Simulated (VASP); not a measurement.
# Mg5Cd4S7 (a cell with a defect) in VASP: a series of runs

The runs below take Mg5Cd4S7 (a cell with a defect) through single point, relaxation of the atoms, with r2SCAN.

All numbers are computed with VASP 6.6.1; they aren't measurements. Logs are shortened: lines on timing, memory, paths and dates and some standing lists are left out, and cuts for length are marked.

## 1. The cell of the first run

The cell holds a defect, 16 atoms: a = 7.615 Å, b = 7.615 Å, c = 5.386 Å, α = 90.00°, β = 90.00°, γ = 90.00°.

## 2. Single point, r2SCAN

Contents of POSCAR:

```
Mg5Cd4S7
1.0
    7.6153520000      0.0000000000      0.0000000000
    0.0000000000      7.6153520000      0.0000000000
    0.0000000000      0.0000000000      5.3857040000
Mg Cd S
5 4 7
Direct
    0.2753450435      0.2753450435      0.5000000000
    0.0000000000      0.0000000000      0.5000000000
    0.2753450435      0.7246549565      0.5000000000
    0.7246549565      0.2753450435      0.5000000000
    0.7246549565      0.7246549565      0.5000000000
    0.0000000000      0.0000000000      0.0000000000
    0.0000000000      0.5000000000      0.0000000000
    0.5000000000      0.0000000000      0.0000000000
    0.5000000000      0.5000000000      0.0000000000
    0.2438381742      0.2438381742      0.0000000000
    0.0000000000      0.5000000000      0.5000000000
    0.2438381742      0.7561618258      0.0000000000
    0.5000000000      0.0000000000      0.5000000000
    0.7561618258      0.2438381742      0.0000000000
    0.5000000000      0.5000000000      0.5000000000
    0.7561618258      0.7561618258      0.0000000000
```

Contents of INCAR.step1:

```
SYSTEM = Mg5Cd4S7
PREC = Accurate
ENCUT = 580
ISMEAR = 0
SIGMA = 0.05
LREAL = .FALSE.
LASPH = .TRUE.
NELM = 120
NBANDS = 64
GGA = PE
ALGO = Normal
EDIFF = 1E-5
LWAVE = .TRUE.
LCHARG = .FALSE.
GGA_COMPAT = .FALSE.
```

Contents of INCAR.step2:

```
SYSTEM = Mg5Cd4S7
PREC = Accurate
ENCUT = 580
EDIFF = 1E-6
ISMEAR = 0
SIGMA = 0.05
LREAL = .FALSE.
LASPH = .TRUE.
NELM = 120
ALGO = Normal
ISIF = 2
LWAVE = .FALSE.
LCHARG = .FALSE.
METAGGA = R2SCAN
LMIXTAU = .TRUE.
NBANDS = 64
ISTART = 1
GGA_COMPAT = .FALSE.
```

Contents of KPOINTS:

```
Automatic mesh
0
G
  1 1 1
  0 0 0
```

Potentials or basis: VASP PAW PBE potentials, release 64 (Mg, Cd, S).

Run with:

```console
cat potpaw_PBE.64/Mg/POTCAR potpaw_PBE.64/Cd/POTCAR potpaw_PBE.64/S/POTCAR > POTCAR
cp INCAR.step1 INCAR
mpirun -np 1 vasp_gam > vasp.out
cp INCAR.step2 INCAR
mpirun -np 1 vasp_gam > vasp.out
```

OUTCAR:

```text
SYSTEM = Mg5Cd4S7
   PREC = Accurate
   ENCUT = 580
   EDIFF = 1E-6
   ISMEAR = 0
   LREAL = .FALSE.
   LASPH = .TRUE.
   NELM = 120
   ISIF = 2
   METAGGA = R2SCAN
   ISTART = 1

 ion  position               nearest neighbor table
   1  0.275  0.275  0.500-  15 2.42  13 2.71  11 2.71  10 2.71  10 2.71   2 2.97   4 3.42   3 3.42
                             9 3.62   9 3.62
   2  0.000  0.000  0.500-   6 2.69   6 2.69   4 2.97   5 2.97   1 2.97   3 2.97
   3  0.275  0.725  0.500-  15 2.42  13 2.71  11 2.71  12 2.71  12 2.71   2 2.97   5 3.42   1 3.42
                             9 3.62   9 3.62
   4  0.725  0.275  0.500-  15 2.42  13 2.71  11 2.71  14 2.71  14 2.71   2 2.97   5 3.42   1 3.42
                             9 3.62   9 3.62
   5  0.725  0.725  0.500-  15 2.42  13 2.71  11 2.71  16 2.71  16 2.71   2 2.97   4 3.42   3 3.42
                             9 3.62   9 3.62
   6  0.000  0.000  0.000-  10 2.63  12 2.63  14 2.63  16 2.63   2 2.69   2 2.69
   7  0.000  0.500  0.000-  11 2.69  11 2.69  12 2.69  14 2.69  16 2.69  10 2.69
   8  0.500  0.000  0.000-  13 2.69  13 2.69  10 2.69  14 2.69  16 2.69  12 2.69
   9  0.500  0.500  0.000-  15 2.69  15 2.69  14 2.76  10 2.76  16 2.76  12 2.76   4 3.62   5 3.62
                             1 3.62   1 3.62   3 3.62   4 3.62   5 3.62   3 3.62
  10  0.244  0.244  0.000-   6 2.63   7 2.69   8 2.69   1 2.71   1 2.71   9 2.76
  11  0.000  0.500  0.500-   7 2.69   7 2.69   4 2.71   5 2.71   1 2.71   3 2.71
  12  0.244  0.756  0.000-   6 2.63   7 2.69   8 2.69   3 2.71   3 2.71   9 2.76
  13  0.500  0.000  0.500-   8 2.69   8 2.69   4 2.71   5 2.71   1 2.71   3 2.71
  14  0.756  0.244  0.000-   6 2.63   7 2.69   8 2.69   4 2.71   4 2.71   9 2.76
  15  0.500  0.500  0.500-   1 2.42   3 2.42   4 2.42   5 2.42   9 2.69   9 2.69
  16  0.756  0.756  0.000-   6 2.63   7 2.69   8 2.69   5 2.71   5 2.71   9 2.76

  LATTYP: Found a simple tetragonal cell.
 ALAT       =     7.6153520000
 C/A-ratio  =     0.7072166855

  Lattice vectors:

 A1 = (   7.6153520000,   0.0000000000,   0.0000000000)
 A2 = (   0.0000000000,   7.6153520000,   0.0000000000)
 A3 = (   0.0000000000,   0.0000000000,   5.3857040000)

Analysis of symmetry for initial positions (statically):
=====================================================================
 Subroutine PRICEL returns:
 Original cell was already a primitive cell.

 Routine SETGRP: Setting up the symmetry group for a
 simple tetragonal supercell.

 Subroutine GETGRP returns: Found 16 space group operations
 (whereof 16 operations were pure point group operations)
 out of a pool of 16 trial point group operations.

The static configuration has the point symmetry D_4h.

[... 124 lines left out ...]
   POTIM  = 0.5000    time-step for ionic-motion
   TEBEG  =    0.0;   TEEND  =   0.0 temperature during run
   PSTRESS=    0.0 pullay stress
   NELECT =     100.0000    total number of electrons
   NUPDOWN=      -1.0000    fix difference up-down
   EMIN   =  10.00;   EMAX   =-10.00  energy-range for DOS
   EFERMI =   0.00;   METHOD = LEGACY
   ISMEAR =     0;   SIGMA  =   0.05  broadening in eV -4-tet -1-fermi 0-gaus
   EFERMI_NEDOS =   21; number of points for ismear=-14 and -15
   IALGO  =     38    algorithm
   IMIX   =      4    mixing-type and parameters
     AMIX     =   0.40;   BMIX     =  1.00
     AMIX_MAG =   1.60;   BMIX_MAG =  1.00
  volume/ion in A,a.u.               =      19.52       131.73
  Fermi-wavevector in a.u.,A,eV,Ry     =   1.119955  2.116409 17.065785  1.254300
  Thomas-Fermi vector in A             =   2.256598
   LORBIT       =      0    0 simple, 1 ext, 2 COOP (PROOUT), +10 PAW based schemes
   METAGGA = R2SCAN    functional components
   LHFCALC =     F    Hartree Fock is set to
   AEXX    =    0.0000 exact exchange contribution
   IVDW    =     0    specifies the selected vdW correction
   LEPSILON=     F    determine dielectric tensor
   LRPA    =     F    only Hartree local field effects (RPA)
 non-spin polarized calculation
 Gauss-broadening in eV      SIGMA  =   0.05
  energy-cutoff  :      580.00
  volume of cell :      312.34
 maximum number of plane-waves:      4959
 NGX is ok and might be reduce to    60
   NGX = 29   NGY = 29   NGZ = 21

 number of electron      99.9999947 magnetization

 Free energy of the ion-electron system (eV)
  ---------------------------------------------------
  ext. energy  EPLUGINS =         0.00000000
  ---------------------------------------------------
  free energy    TOTEN  =      -168.10311709 eV

  energy without entropy =     -168.10243395  energy(sigma->0) =     -168.10277552

 E-fermi :   4.3595     XC(G=0): -10.3974

 val. band max:        4.2544227493   @ k =   0.0000   0.0000   0.0000
 cond. band min:       4.4645146576   @ k =   0.0000   0.0000   0.0000
 fundamental gap:      0.2100919083
 Fermi energy:         4.3594687034

 k-point     1 :       0.0000    0.0000    0.0000
  band No.  band energies     occupation
      1     -10.4492      2.00000
      2      -9.6668      2.00000
      3      -9.4972      2.00000
      4      -9.0777      2.00000
      5      -8.9801      2.00000
      6      -8.8987      2.00000
[... 54 lines left out ...]
     61       8.6170      0.00000
     62       8.6320      0.00000
 [bands above 62 left out]

------------------------ aborting loop because EDIFF is reached ----------------------------------------

  FORCE on cell =-STRESS in cart. coord.  units (eV):
  Direction    XX          YY          ZZ          XY          YZ          ZX
  --------------------------------------------------------------------------------------
  -------------------------------------------------------------------------------------
  Total        4.7348951      4.7348951      8.4240189     -0.0000000      0.0000000     -0.0000000
  in kB       24.2883770     24.2883770     43.2123088     -0.0000000      0.0000000     -0.0000000
  external PRESSURE =      30.5963542 kB  Pullay stress =       0.0000000 kB

 VOLUME and BASIS-vectors are now :
 -----------------------------------------------------------------------------
  energy-cutoff  :      580.00
  volume of cell :      312.34
      direct lattice vectors                 reciprocal lattice vectors
     7.615352000  0.000000000  0.000000000     0.131313694  0.000000000  0.000000000
     0.000000000  7.615352000  0.000000000     0.000000000  0.131313694  0.000000000
     0.000000000  0.000000000  5.385704000     0.000000000  0.000000000  0.185676747

 POSITION                                       TOTAL-FORCE (eV/Angst)
 -----------------------------------------------------------------------------------
      2.09685      2.09685      2.69285        -0.008326     -0.008326     -0.000000
      0.00000      0.00000      2.69285         0.000000      0.000000     -0.000000
      2.09685      5.51850      2.69285        -0.008326      0.008326      0.000000
      5.51850      2.09685      2.69285         0.008326     -0.008326     -0.000000
      5.51850      5.51850      2.69285         0.008326      0.008326      0.000000
      0.00000      0.00000      0.00000         0.000000      0.000000     -0.000000
[... 8 lines left out ...]
      3.80768      3.80768      2.69285         0.000000      0.000000     -0.000000
      5.75844      5.75844      0.00000        -0.007530     -0.007530     -0.000000
 -----------------------------------------------------------------------------------
    total drift:                                0.000000     -0.000000     -0.000000

  FREE ENERGIE OF THE ION-ELECTRON SYSTEM (eV)
  ---------------------------------------------------
  free  energy   TOTEN  =      -168.1031170917 eV

  energy  without entropy=     -168.1024339519  energy(sigma->0) =     -168.10277552
```

OUTCAR.step1:

```text
SYSTEM = Mg5Cd4S7
   PREC = Accurate
   ENCUT = 580
   ISMEAR = 0
   LREAL = .FALSE.
   LASPH = .TRUE.
[... 317 lines left out ...]
      0.00000      0.00000      0.00000         0.000000      0.000000      0.000000
[... 8 lines left out ...]
      3.80768      3.80768      2.69285         0.000000      0.000000      0.000000
      5.75844      5.75844      0.00000         0.004390      0.004390      0.000000
 -----------------------------------------------------------------------------------
    total drift:                                0.000000     -0.000000     -0.000000

  FREE ENERGIE OF THE ION-ELECTRON SYSTEM (eV)
  ---------------------------------------------------
  free  energy   TOTEN  =       -47.6952031258 eV

  energy  without entropy=      -47.6890411108  energy(sigma->0) =      -47.69212212
```

Wall time 2.2 min (1 thread of Intel Xeon Platinum 8559C (Emerald Rapids), shared host); peak memory 0.4 GiB.

What came out:

```
Free energy   : -168.1031 eV
Pressure      : 3.1 GPa
Largest force : 0.012 eV/Å
```

Forces in eV/Å, atoms in the order of the input:
```
Mg  -0.008 -0.008  0.000
Mg   0.000  0.000  0.000
Mg  -0.008  0.008  0.000
Mg   0.008 -0.008  0.000
Mg   0.008  0.008  0.000
Cd   0.000  0.000  0.000
Cd   0.000  0.000  0.000
Cd   0.000  0.000  0.000
Cd   0.000  0.000  0.000
S    0.008  0.008  0.000
S    0.000  0.000  0.000
S    0.008 -0.008  0.000
S    0.000  0.000  0.000
S   -0.008  0.008  0.000
S    0.000  0.000  0.000
S   -0.008 -0.008  0.000
```

Levels at points of the mesh, in eV from the Fermi level:
| k point | band 48 | band 49 | band 50 | band 51 | band 52 | band 53 |
| --- | --- | --- | --- | --- | --- | --- |
| (0.00, 0.00, 0.00) | -1.00 | -0.95 | -0.11 | 0.11 | 0.91 | 0.92 |

Caveat: the k points lie up to 1.17 Å⁻¹ apart; the PAW data sets were made with another functional, which shifts forces and pressure a little.

## 3. Relaxation of the atoms, r2SCAN

Contents of POSCAR:

```
Mg5Cd4S7
1.0
    7.6153520000      0.0000000000      0.0000000000
    0.0000000000      7.6153520000      0.0000000000
    0.0000000000      0.0000000000      5.3857040000
Mg Cd S
5 4 7
Direct
    0.2500000000      0.2500000000      0.5000000000
    0.0000000000      0.0000000000      0.5000000000
    0.2500000000      0.7500000000      0.5000000000
    0.7500000000      0.2500000000      0.5000000000
    0.7500000000      0.7500000000      0.5000000000
    0.0000000000      0.0000000000      0.0000000000
    0.0000000000      0.5000000000      0.0000000000
    0.5000000000      0.0000000000      0.0000000000
    0.5000000000      0.5000000000      0.0000000000
    0.2500000000      0.2500000000      0.0000000000
    0.0000000000      0.5000000000      0.5000000000
    0.2500000000      0.7500000000      0.0000000000
    0.5000000000      0.0000000000      0.5000000000
    0.7500000000      0.2500000000      0.0000000000
    0.5000000000      0.5000000000      0.5000000000
    0.7500000000      0.7500000000      0.0000000000
```

Contents of INCAR.step1:

```
SYSTEM = Mg5Cd4S7
  PREC = Accurate
  ENCUT = 580
  ISMEAR = 0
  SIGMA = 0.05
  LREAL = .False.
  LASPH = .True.
  NELM = 120
  GGA = PE
  ALGO = Normal
  EDIFF = 1E-5
  LWAVE = .True.
  LCHARG = .False.
  GGA_COMPAT = .False.
  IBRION = 2
  EDIFFG = -0.01
  NELMIN = 4
  NSW = 100
```

Contents of INCAR.step2:

```
SYSTEM = Mg5Cd4S7
  PREC = Accurate
  ENCUT = 580
  EDIFF = 1E-7
  ISMEAR = 0
  SIGMA = 0.05
  LREAL = .False.
  LASPH = .True.
  NELM = 120
  ALGO = Normal
  ISIF = 2
  LWAVE = .False.
  LCHARG = .False.
  METAGGA = R2SCAN
  LMIXTAU = .True.
  IBRION = 2
  NSW = 60
  EDIFFG = -0.02
  ISTART = 1
  GGA_COMPAT = .False.
  NELMIN = 4
```

Contents of KPOINTS:

```
regular mesh
0
Gamma
  1 1 1
  0 0 0
```

Potentials or basis: VASP PAW PBE potentials, release 64 (Mg, Cd, S).

Run with:

```console
cat potpaw_PBE.64/Mg/POTCAR potpaw_PBE.64/Cd/POTCAR potpaw_PBE.64/S/POTCAR > POTCAR
cp INCAR.step1 INCAR
mpirun -np 1 vasp_gam > vasp.out
cp INCAR.step2 INCAR
mpirun -np 1 vasp_gam > vasp.out
```

Wall time 14 min (1 thread of Intel Xeon Platinum 8559C (Emerald Rapids), shared host); peak memory 0.46 GiB.

It converged, with:

- Free energy: -168.1031 eV
- Energy gained by relaxing: 91.5 meV/atom
- Ionic steps: 7
- Pressure after relaxing: 3.0 GPa
- Largest force after relaxing: 0.012 eV/Å

Forces on the atoms (eV/Å):
```
Mg   0.009  0.009  0.000
Mg   0.000  0.000  0.000
Mg   0.009 -0.009  0.000
Mg  -0.009  0.009  0.000
Mg  -0.009 -0.009  0.000
Cd   0.000  0.000  0.000
Cd   0.000  0.000  0.000
Cd   0.000  0.000  0.000
Cd   0.000  0.000  0.000
S    0.003  0.003  0.000
S    0.000  0.000  0.000
S    0.003 -0.003  0.000
S    0.000  0.000  0.000
S   -0.003  0.003  0.000
S    0.000  0.000  0.000
S   -0.003 -0.003  0.000
```

Stress tensor (GPa, compression positive):
```
2.41 0.00 0.00
0.00 2.41 0.00
0.00 0.00 4.32
```

The path:
```
step  energy change (eV)  largest force (eV/Å)  pressure (GPa)
   1              0.0000                2.3888            2.67
   2             -0.9580                1.4740            2.58
   3             -1.4596                0.1007            3.10
   4             -1.4620                0.0687            3.03
   5             -1.4617                0.0833            3.06
   6             -1.4630                0.0427            3.05
   7             -1.4635                0.0125            3.05
```

Final structure:
```
CELL_PARAMETERS angstrom
7.61535 0.00000 0.00000
0.00000 7.61535 0.00000
0.00000 0.00000 5.38570
ATOMIC_POSITIONS crystal
Mg 0.27513 0.27513 0.50000
Mg 0.00000 0.00000 0.50000
Mg 0.27513 0.72487 0.50000
Mg 0.72487 0.27513 0.50000
Mg 0.72487 0.72487 0.50000
Cd 0.00000 0.00000 0.00000
Cd 0.00000 0.50000 0.00000
Cd 0.50000 0.00000 0.00000
Cd 0.50000 0.50000 0.00000
S 0.24390 0.24390 0.00000
S 0.00000 0.50000 0.50000
S 0.24390 0.75610 0.00000
S 0.50000 0.00000 0.50000
S 0.75610 0.24390 0.00000
S 0.50000 0.50000 0.50000
S 0.75610 0.75610 0.00000
```

Levels at points of the mesh, in eV from the Fermi level:
```csv
k point,band 47,band 48,band 49,band 50,band 51,band 52,band 53,band 54
"(0.00, 0.00, 0.00)",-2.24,-1.00,-0.95,-0.11,0.11,0.90,0.92,1.44
```

Caveat: the k points lie up to 1.17 Å⁻¹ apart; the PAW data sets were made with another functional, which shifts forces and pressure a little.
